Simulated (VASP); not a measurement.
SbPb, 2 atoms in the cell. It takes space group Cmmm (No. 65, orthorhombic). The conventional cell has a = 4.152 Å, b = 5.361 Å, c = 5.453 Å, α = 90.00°, β = 90.00°, γ = 90.00°. Pb (site symmetry mmm) has 4 Pb at 3.39 Å and 8 Sb at 3.43 to 3.82 Å as nearest neighbours. Around Sb (site symmetry mmm) lie 4 Sb at 3.39 Å and 8 Pb at 3.43 to 3.82 Å. The cell comes from a database or a generator and needn't be the stable form of this composition.

- Program: VASP 6.6.1
- Task: single point
- Functional: LDA
- Potentials or basis: VASP PAW LDA potentials, release 64 (Pb_d_GW, Sb_d_GW)
- Cutoff: 550 eV
- k mesh: 8 × 8 × 5
- Occupations: gaussian, width 0.02 eV
- Spin: no spin polarisation
- Further INCAR settings: ALGO = Normal; EDIFF = 1e-07

Potentials or basis: VASP PAW LDA potentials, release 64 (Pb_d_GW, Sb_d_GW).

Launch:

```bash
$ cat potpaw_LDA.64/Pb_d_GW/POTCAR potpaw_LDA.64/Sb_d_GW/POTCAR > POTCAR
$ mpirun -np 1 vasp_std > vasp.out
```

Hardware: 1 thread of AMD EPYC 7R43 64-Core Processor (Zen 3), with other jobs on the host.

Q: Estimate the wall time of this run.

A: It took 2.1 min on 1 thread of AMD EPYC 7R43 64-Core Processor (Zen 3), on a shared host, peak memory 0.22 GiB. Counts: scf iterations 12, k points 63.
